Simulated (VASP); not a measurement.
# AlIr (R3m) in VASP: further runs

AlIr is run at these levels: PBEsol; tasks: single point.

Program: VASP 6.6.1. These are calculated values, not measurements. Logs are shortened: lines on timing, memory, paths and dates and some standing lists are left out, and cuts for length are marked.

## (1) The cell of the first run

It takes space group R3m (No. 160, trigonal). The conventional cell has a = 4.235 Å, b = 4.235 Å, c = 5.187 Å, α = 90.00°, β = 90.00°, γ = 120.00°. Al (site symmetry 3m) has 8 Ir at 2.28 to 2.90 Å and 6 Al at 2.99 Å within 3.0 Å. Within 3.0 Å of Ir (site symmetry 3m) lie 8 Al at 2.28 to 2.90 Å and 6 Ir at 2.99 Å.

## (2) Single point, PBEsol (shortest bond scaled by 0.88)

Contents of INCAR:

```
PREC = Accurate
ENCUT = 520
EDIFF = 1E-6
ISMEAR = -1
SIGMA = 0.05
LREAL = F
LASPH = T
NELM = 100
ALGO = Normal
ISIF = 2
LWAVE = F
LCHARG = F
GGA = PS
NBANDS = 13
```

Contents of KPOINTS:

```
regular mesh
0
Gamma
  10 10 10
```

Contents of POSCAR:

```
AlIr
1.0
    2.9945548500      0.0000000000      0.0000000000
    0.0000000000      2.9945548500      0.0000000000
    0.0000000000      0.0000000000      2.9945548500
Al Ir
1 1
Direct
   -0.0300000000     -0.0300000000     -0.0300000000
    0.5300000000      0.5300000000      0.5300000000
```

Potentials or basis: VASP PAW PBE potentials, release 64 (Al, Ir).

Launch:

```bash
cat potpaw_PBE.64/Al/POTCAR potpaw_PBE.64/Ir/POTCAR > POTCAR
mpirun -np 1 vasp_std > vasp.out
```

OUTCAR:

```text
PREC = Accurate
   ENCUT = 520
   EDIFF = 1E-6
   ISMEAR = -1
   LREAL = F
   LASPH = T
   NELM = 100
   ISIF = 2
   GGA = PS

 ion  position               nearest neighbor table
   1  0.970  0.970  0.970-   2 2.28   2 2.51   2 2.51   2 2.51   2 2.71   2 2.71   2 2.71   2 2.90

   2  0.530  0.530  0.530-   1 2.28   1 2.51   1 2.51   1 2.51   1 2.71   1 2.71   1 2.71   1 2.90

  LATTYP: Found a simple cubic cell.
 ALAT       =     2.9945548500

  Lattice vectors:

 A1 = (   2.9945548500,   0.0000000000,   0.0000000000)
 A2 = (   0.0000000000,   2.9945548500,   0.0000000000)
 A3 = (   0.0000000000,   0.0000000000,   2.9945548500)

Analysis of symmetry for initial positions (statically):
=====================================================================
 Subroutine PRICEL returns:
 Original cell was already a primitive cell.

 Routine SETGRP: Setting up the symmetry group for a
 simple cubic supercell.

 Subroutine GETGRP returns: Found  6 space group operations
 (whereof  6 operations were pure point group operations)
 out of a pool of 48 trial point group operations.

The static configuration has the point symmetry C_3v.

Analysis of symmetry for dynamics (positions and initial velocities):
=====================================================================
 Subroutine PRICEL returns:
 Original cell was already a primitive cell.

 Routine SETGRP: Setting up the symmetry group for a
 simple cubic supercell.

 Subroutine GETGRP returns: Found  6 space group operations
 (whereof  6 operations were pure point group operations)
 out of a pool of 48 trial point group operations.

The dynamic configuration has the point symmetry C_3v.

 Subroutine INISYM returns: Found  6 space group operations
 (whereof  6 operations are pure point group operations),
 and found     1 'primitive' translations

----------------------------------------------------------------------------------------

                                     Primitive cell

  volume of cell :      26.8532

  direct lattice vectors                    reciprocal lattice vectors
     2.994554850  0.000000000  0.000000000     0.333939450  0.000000000  0.000000000
     0.000000000  2.994554850  0.000000000     0.000000000  0.333939450  0.000000000
     0.000000000  0.000000000  2.994554850     0.000000000  0.000000000  0.333939450

  length of vectors
     2.994554850  2.994554850  2.994554850     0.333939450  0.333939450  0.333939450

  position of ions in fractional coordinates (direct lattice)
[... 83 lines left out ...]
   IBRION =     -1    ionic relax: 0-MD 1-quasi-New 2-CG
   NFREE  =      0    steps in history (QN), initial steepest desc. (CG)
   ISIF   =      2    stress and relaxation
   ISYM   =      2    0-nonsym 1-usesym 2-fastsym
   POTIM  = 0.5000    time-step for ionic-motion
   TEBEG  =    0.0;   TEEND  =   0.0 temperature during run
   PSTRESS=    0.0 pullay stress
   NELECT =      12.0000    total number of electrons
   NUPDOWN=      -1.0000    fix difference up-down
   EMIN   =  10.00;   EMAX   =-10.00  energy-range for DOS
   EFERMI =   0.00;   METHOD = LEGACY
   ISMEAR =    -1;   SIGMA  =   0.05  broadening in eV -4-tet -1-fermi 0-gaus
   EFERMI_NEDOS =   21; number of points for ismear=-14 and -15
   IALGO  =     38    algorithm
   IMIX   =      4    mixing-type and parameters
     AMIX     =   0.40;   BMIX     =  1.00
     AMIX_MAG =   1.60;   BMIX_MAG =  1.00
  volume/ion in A,a.u.               =      13.43        90.61
  Fermi-wavevector in a.u.,A,eV,Ry     =   1.251612  2.365203 21.313962  1.566532
  Thomas-Fermi vector in A             =   2.385551
   LORBIT       =      0    0 simple, 1 ext, 2 COOP (PROOUT), +10 PAW based schemes
   GGA     = PS    functional components
   LHFCALC =     F    Hartree Fock is set to
   AEXX    =    0.0000 exact exchange contribution
   IVDW    =     0    specifies the selected vdW correction
   LEPSILON=     F    determine dielectric tensor
   LRPA    =     F    only Hartree local field effects (RPA)
 non-spin polarized calculation
  energy-cutoff  :      520.00
  volume of cell :       26.85
 maximum number of plane-waves:       739
 NGX is ok and might be reduce to    24
   NGX = 11   NGY = 11   NGZ = 11

 number of electron      12.0000000 magnetization

 Free energy of the ion-electron system (eV)
  ---------------------------------------------------
  ext. energy  EPLUGINS =         0.00000000
  ---------------------------------------------------
  free energy    TOTEN  =       -15.38962821 eV

  energy without entropy =      -15.38476474  energy(sigma->0) =      -15.38719648

 E-fermi :  10.7767     XC(G=0): -12.6990

 val. band max:       10.7472372388   @ k =  -0.4000   0.5000   0.1000
 cond. band min:      10.8621899775   @ k =   0.5000   0.4000   0.3000
 fundamental gap:      0.1149527387
 Fermi energy:        10.7766798674

 k-point     1 :       0.0000    0.0000    0.0000
  band No.  band energies     occupation
      1      -1.5388      2.00000
      2       4.7702      2.00000
      3       4.7702      2.00000
      4       8.6770      2.00000
      5       8.9509      2.00000
      6       8.9509      2.00000
      7      15.0681      0.00000
      8      15.0681      0.00000
      9      15.3376      0.00000
     10      20.7908      0.00000
     11      20.7908      0.00000
     12      21.8461      0.00000
     13      27.8294      0.00000
[... 354 lines left out ...]
  band No.  band energies     occupation
      1       1.5972      2.00000
      2       4.5873      2.00000
      3       6.1578      2.00000
      4       6.8134      2.00000
      5       7.6968      2.00000
      6       7.8598      2.00000
      7      12.0256      0.00000
      8      13.8009      0.00000
      9      18.0987      0.00000
     10      20.1422      0.00000
     11      22.0620      0.00000
     12      24.1108      0.00000
     13      25.0711      0.00000

 [... further k-points ...]
[... 5 lines left out ...]
  --------------------------------------------------------------------------------------
  -------------------------------------------------------------------------------------
  Total        1.4041102      1.4041102      1.4041102      1.1621913      1.1621913      1.1621913
  in kB       83.7750983     83.7750983     83.7750983     69.3412042     69.3412042     69.3412042
  external PRESSURE =      83.7750983 kB  Pullay stress =       0.0000000 kB

 VOLUME and BASIS-vectors are now :
 -----------------------------------------------------------------------------
  energy-cutoff  :      520.00
  volume of cell :       26.85
      direct lattice vectors                 reciprocal lattice vectors
     2.994554850  0.000000000  0.000000000     0.333939450  0.000000000  0.000000000
     0.000000000  2.994554850  0.000000000     0.000000000  0.333939450  0.000000000
     0.000000000  0.000000000  2.994554850     0.000000000  0.000000000  0.333939450

 POSITION                                       TOTAL-FORCE (eV/Angst)
 -----------------------------------------------------------------------------------
      2.90472      2.90472      2.90472         1.706313      1.706313      1.706313
      1.58711      1.58711      1.58711        -1.706313     -1.706313     -1.706313
 -----------------------------------------------------------------------------------
    total drift:                               -0.000377     -0.000377     -0.000377

  FREE ENERGIE OF THE ION-ELECTRON SYSTEM (eV)
  ---------------------------------------------------
  free  energy   TOTEN  =       -15.3896282135 eV

  energy  without entropy=      -15.3847647437  energy(sigma->0) =      -15.38719648
```

OSZICAR:

```text
N       E                     dE             d eps       ncg     rms          rms(c)
DAV:   1     0.578638216948E+02    0.57864E+02   -0.50893E+03  3048   0.808E+02
DAV:   2    -0.139334426828E+02   -0.71797E+02   -0.62958E+02  3091   0.194E+02
DAV:   3    -0.161366927190E+02   -0.22033E+01   -0.21861E+01  3896   0.382E+01
DAV:   4    -0.161670975509E+02   -0.30405E-01   -0.30397E-01  3336   0.441E+00
DAV:   5    -0.161680015237E+02   -0.90397E-03   -0.90396E-03  3912   0.811E-01    0.143E+01
DAV:   6    -0.154858197347E+02    0.68218E+00   -0.27355E+00  3682   0.164E+01    0.301E+00
DAV:   7    -0.154171786565E+02    0.68641E-01   -0.11947E-01  3654   0.318E+00    0.213E+00
DAV:   8    -0.153906814337E+02    0.26497E-01   -0.17631E-02  3591   0.886E-01    0.359E-01
DAV:   9    -0.153896451299E+02    0.10363E-02   -0.19572E-03  3791   0.359E-01    0.122E-01
DAV:  10    -0.153896291415E+02    0.15988E-04   -0.82169E-05  3982   0.774E-02    0.658E-02
DAV:  11    -0.153896282135E+02    0.92804E-06   -0.82833E-06  3839   0.255E-02
   1 F= -.15389628E+02 E0= -.15387196E+02  d E =-.486347E-02
```

Wall time 15 s (1 thread of Intel Xeon 6975P-C, shared host); peak memory 0.17 GiB.

What came out:

| Property | Result |
| --- | --- |
| Free energy | -15.3896 eV |
| Pressure | 8.4 GPa |
| Largest force | 2.955 eV/Å |
| Band gap on the k mesh | zero (band 6 reaches 11.80 eV, above the bottom of band 7 at 10.43 eV) |

Forces on the atoms (eV/Å):
```
Al   1.706  1.706  1.706
Ir  -1.706 -1.706 -1.706
```

Levels at points of the mesh, in eV from the Fermi level:
| k point | band 2 | band 3 | band 4 | band 5 | band 6 | band 7 | band 8 | band 9 | band 10 | band 11 |
| --- | --- | --- | --- | --- | --- | --- | --- | --- | --- | --- |
| (0.00, 0.00, 0.00) | -6.01 | -6.01 | -2.10 | -1.83 | -1.83 | 4.29 | 4.29 | 4.56 | 10.01 | 10.01 |
| (0.50, 0.00, 0.00) | -7.26 | -5.26 | -3.84 | -3.78 | -1.66 | 0.16 | 6.02 | 9.26 | 9.27 | 10.25 |
| (0.50, 0.50, 0.00) | -5.96 | -3.65 | -3.64 | -2.93 | -2.90 | -0.35 | 2.13 | 4.80 | 9.57 | 12.19 |
| (0.50, 0.50, 0.50) | -6.80 | -6.80 | -0.24 | -0.24 | 0.85 | 1.90 | 1.90 | 1.98 | 6.27 | 7.67 |

Caveat: the cell differs from its parent crystal (shortest bond scaled by 0.88); the PAW data sets were made with another functional, which shifts forces and pressure a little; spin-orbit coupling is left out, which moves the levels of the heavy elements.

## (3) Single point, PBEsol (shortest bond scaled by 0.76)

Contents of INCAR:

```
PREC = Accurate ; ENCUT = 520
EDIFF = 1E-7 ; ISMEAR = -1
SIGMA = 0.05 ; LREAL = F
LASPH = T ; NELM = 60
ALGO = Normal ; ISIF = 2
LWAVE = F ; LCHARG = T
GGA = PS ; LELF = T
LVHAR = T ; NBANDS = 13
```

KPOINTS is that of step 2.

Contents of POSCAR:

```
AlIr
1.0
    2.9945548500      0.0000000000      0.0000000000
    0.0000000000      2.9945548500      0.0000000000
    0.0000000000      0.0000000000      2.9945548500
Al Ir
1 1
Direct
   -0.0600000000     -0.0600000000     -0.0600000000
    0.5600000000      0.5600000000      0.5600000000
```

Potentials or basis: VASP PAW PBE potentials, release 64 (Al, Ir).

Launch:

```bash
cat potpaw_PBE.64/Al/POTCAR potpaw_PBE.64/Ir/POTCAR > POTCAR
mpirun -np 1 vasp_std > vasp.out
```

OUTCAR:

```text
PREC = Accurate
   ENCUT = 520
   EDIFF = 1E-7
   ISMEAR = -1
   LREAL = F
   LASPH = T
   NELM = 60
   ISIF = 2
   GGA = PS

 ion  position               nearest neighbor table
   1  0.940  0.940  0.940-   2 1.97   2 2.46   2 2.46   2 2.46   2 2.86   2 2.86   2 2.86   2 3.22

   2  0.560  0.560  0.560-   1 1.97   1 2.46   1 2.46   1 2.46   1 2.86   1 2.86   1 2.86   1 3.22

  LATTYP: Found a simple cubic cell.
 ALAT       =     2.9945548500

  Lattice vectors:

 A1 = (   2.9945548500,   0.0000000000,   0.0000000000)
 A2 = (   0.0000000000,   2.9945548500,   0.0000000000)
 A3 = (   0.0000000000,   0.0000000000,   2.9945548500)

Analysis of symmetry for initial positions (statically):
=====================================================================
 Subroutine PRICEL returns:
 Original cell was already a primitive cell.

 Routine SETGRP: Setting up the symmetry group for a
 simple cubic supercell.

 Subroutine GETGRP returns: Found  6 space group operations
 (whereof  6 operations were pure point group operations)
 out of a pool of 48 trial point group operations.

The static configuration has the point symmetry C_3v.

Analysis of symmetry for dynamics (positions and initial velocities):
=====================================================================
 Subroutine PRICEL returns:
 Original cell was already a primitive cell.

 Routine SETGRP: Setting up the symmetry group for a
 simple cubic supercell.

 Subroutine GETGRP returns: Found  6 space group operations
 (whereof  6 operations were pure point group operations)
 out of a pool of 48 trial point group operations.

The dynamic configuration has the point symmetry C_3v.

 Subroutine INISYM returns: Found  6 space group operations
 (whereof  6 operations are pure point group operations),
 and found     1 'primitive' translations

----------------------------------------------------------------------------------------
[... 116 lines left out ...]
  Thomas-Fermi vector in A             =   2.385551
   LORBIT       =      0    0 simple, 1 ext, 2 COOP (PROOUT), +10 PAW based schemes
   GGA     = PS    functional components
   LHFCALC =     F    Hartree Fock is set to
   AEXX    =    0.0000 exact exchange contribution
   IVDW    =     0    specifies the selected vdW correction
   LEPSILON=     F    determine dielectric tensor
   LRPA    =     F    only Hartree local field effects (RPA)
 non-spin polarized calculation
  energy-cutoff  :      520.00
  volume of cell :       26.85
 maximum number of plane-waves:       739
 NGX is ok and might be reduce to    24
   NGX = 11   NGY = 11   NGZ = 11

 number of electron      12.0000000 magnetization

 Free energy of the ion-electron system (eV)
  ---------------------------------------------------
  ext. energy  EPLUGINS =         0.00000000
  ---------------------------------------------------
  free energy    TOTEN  =       -13.47336624 eV

  energy without entropy =      -13.46856220  energy(sigma->0) =      -13.47096422

 E-fermi :  10.5489     XC(G=0): -12.6112

 val. band max:       10.5462821669   @ k =  -0.4000   0.5000   0.1000
 cond. band min:      10.5629051131   @ k =   0.5000   0.4000   0.1000
 fundamental gap:      0.0166229462
 Fermi energy:        10.5489229732

 k-point     1 :       0.0000    0.0000    0.0000
  band No.  band energies     occupation
      1      -1.4737      2.00000
      2       4.3680      2.00000
      3       4.3680      2.00000
      4       7.9799      2.00000
      5       8.8192      2.00000
      6       8.8192      2.00000
      7      15.2392      0.00000
      8      15.2392      0.00000
      9      16.2821      0.00000
     10      20.9354      0.00000
     11      21.1889      0.00000
     12      21.1889      0.00000
     13      26.6922      0.00000
[... 354 lines left out ...]
  band No.  band energies     occupation
      1       1.6349      2.00000
      2       4.3053      2.00000
      3       5.8805      2.00000
      4       6.6649      2.00000
      5       7.3413      2.00000
      6       7.7629      2.00000
      7      12.1297      0.00000
      8      13.5487      0.00000
      9      18.2547      0.00000
     10      20.4051      0.00000
     11      22.2261      0.00000
     12      24.4312      0.00000
     13      24.7991      0.00000

 [... further k-points ...]
[... 5 lines left out ...]
  --------------------------------------------------------------------------------------
  -------------------------------------------------------------------------------------
  Total        6.7299527      6.7299527      6.7299527      5.6948817      5.6948817      5.6948817
  in kB      401.5371914    401.5371914    401.5371914    339.7805166    339.7805166    339.7805166
  external PRESSURE =     401.5371914 kB  Pullay stress =       0.0000000 kB

 VOLUME and BASIS-vectors are now :
 -----------------------------------------------------------------------------
  energy-cutoff  :      520.00
  volume of cell :       26.85
      direct lattice vectors                 reciprocal lattice vectors
     2.994554850  0.000000000  0.000000000     0.333939450  0.000000000  0.000000000
     0.000000000  2.994554850  0.000000000     0.000000000  0.333939450  0.000000000
     0.000000000  0.000000000  2.994554850     0.000000000  0.000000000  0.333939450

 POSITION                                       TOTAL-FORCE (eV/Angst)
 -----------------------------------------------------------------------------------
      2.81488      2.81488      2.81488         6.190657      6.190657      6.190657
      1.67695      1.67695      1.67695        -6.190657     -6.190657     -6.190657
 -----------------------------------------------------------------------------------
    total drift:                                0.000036      0.000036      0.000036

  FREE ENERGIE OF THE ION-ELECTRON SYSTEM (eV)
  ---------------------------------------------------
  free  energy   TOTEN  =       -13.4733662382 eV

  energy  without entropy=      -13.4685621969  energy(sigma->0) =      -13.47096422
```

OSZICAR:

```text
N       E                     dE             d eps       ncg     rms          rms(c)
DAV:   1     0.626306427633E+02    0.62631E+02   -0.51696E+03  3032   0.817E+02
DAV:   2    -0.118964581976E+02   -0.74527E+02   -0.65810E+02  3101   0.197E+02
DAV:   3    -0.142109470558E+02   -0.23145E+01   -0.22999E+01  3859   0.395E+01
DAV:   4    -0.142425491559E+02   -0.31602E-01   -0.31595E-01  3359   0.459E+00
DAV:   5    -0.142434744191E+02   -0.92526E-03   -0.92525E-03  3919   0.827E-01    0.147E+01
DAV:   6    -0.135947145976E+02    0.64876E+00   -0.17922E+00  3721   0.130E+01    0.392E+00
DAV:   7    -0.134987082194E+02    0.96006E-01   -0.13847E-01  3644   0.257E+00    0.221E+00
DAV:   8    -0.134754294080E+02    0.23279E-01   -0.21079E-02  3676   0.944E-01    0.523E-01
DAV:   9    -0.134733761775E+02    0.20532E-02   -0.37374E-03  3606   0.429E-01    0.156E-01
DAV:  10    -0.134733744012E+02    0.17763E-05   -0.88849E-05  3826   0.707E-02    0.127E-01
DAV:  11    -0.134733668081E+02    0.75931E-05   -0.29230E-05  3810   0.523E-02    0.246E-02
DAV:  12    -0.134733665841E+02    0.22395E-06   -0.21204E-06  3932   0.123E-02    0.724E-03
DAV:  13    -0.134733662248E+02    0.35930E-06   -0.48516E-07  3556   0.496E-03    0.134E-03
DAV:  14    -0.134733662382E+02   -0.13398E-07   -0.10494E-08  1988   0.787E-04
   1 F= -.13473366E+02 E0= -.13470964E+02  d E =-.480404E-02
```

stdout:

```text
POSCAR found type information on POSCAR AlIr
 POSCAR found :  2 types and       2 ions
 scaLAPACK will be used
 -----------------------------------------------------------------------------
|                                                                             |
|                                                                             |
|     You enforced a specific xc type in the INCAR file but a different       |
|     I HOPE YOU KNOW WHAT YOU ARE DOING!                                     |
|                                                                             |
 -----------------------------------------------------------------------------

 LDA part: xc-table for (Slater+PW92), standard interpolation
 POSCAR, INCAR and KPOINTS ok, starting setup
 FFT: planning ... GRIDC
 FFT: planning ... GRID_SOFT
 FFT: planning ... GRID
 WAVECAR not read
 entering main loop
```

Wall time 20 s (1 thread of Intel Xeon 6975P-C, shared host); peak memory 0.17 GiB.

What came out:

- Free energy: -13.4734 eV
- Pressure: 40.2 GPa
- Largest force: 10.723 eV/Å
- Band gap on the k mesh: zero (band 6 reaches 11.27 eV, above the bottom of band 7 at 10.15 eV)

Forces on the atoms (eV/Å):
```
Al   6.191  6.191  6.191
Ir  -6.191 -6.191 -6.191
```

Stress tensor (GPa, compression positive):
```
40.15 33.98 33.98
33.98 40.15 33.98
33.98 33.98 40.15
```

Levels at points of the mesh, in eV from the Fermi level:
| k point | band 2 | band 3 | band 4 | band 5 | band 6 | band 7 | band 8 | band 9 | band 10 | band 11 |
| --- | --- | --- | --- | --- | --- | --- | --- | --- | --- | --- |
| (0.00, 0.00, 0.00) | -6.18 | -6.18 | -2.57 | -1.73 | -1.73 | 4.69 | 4.69 | 5.73 | 10.39 | 10.64 |
| (0.50, 0.00, 0.00) | -6.85 | -5.53 | -3.90 | -3.68 | -1.74 | 0.14 | 6.51 | 9.30 | 9.71 | 10.39 |
| (0.50, 0.50, 0.00) | -6.14 | -3.77 | -3.74 | -2.37 | -2.28 | -0.40 | 2.15 | 4.51 | 10.69 | 11.75 |
| (0.50, 0.50, 0.50) | -6.62 | -6.62 | -0.30 | -0.30 | 0.64 | 1.97 | 1.97 | 2.69 | 5.93 | 8.03 |

Caveat: the cell differs from its parent crystal (shortest bond scaled by 0.76); the PAW data sets were made with another functional, which shifts forces and pressure a little; spin-orbit coupling is left out, which moves the levels of the heavy elements.
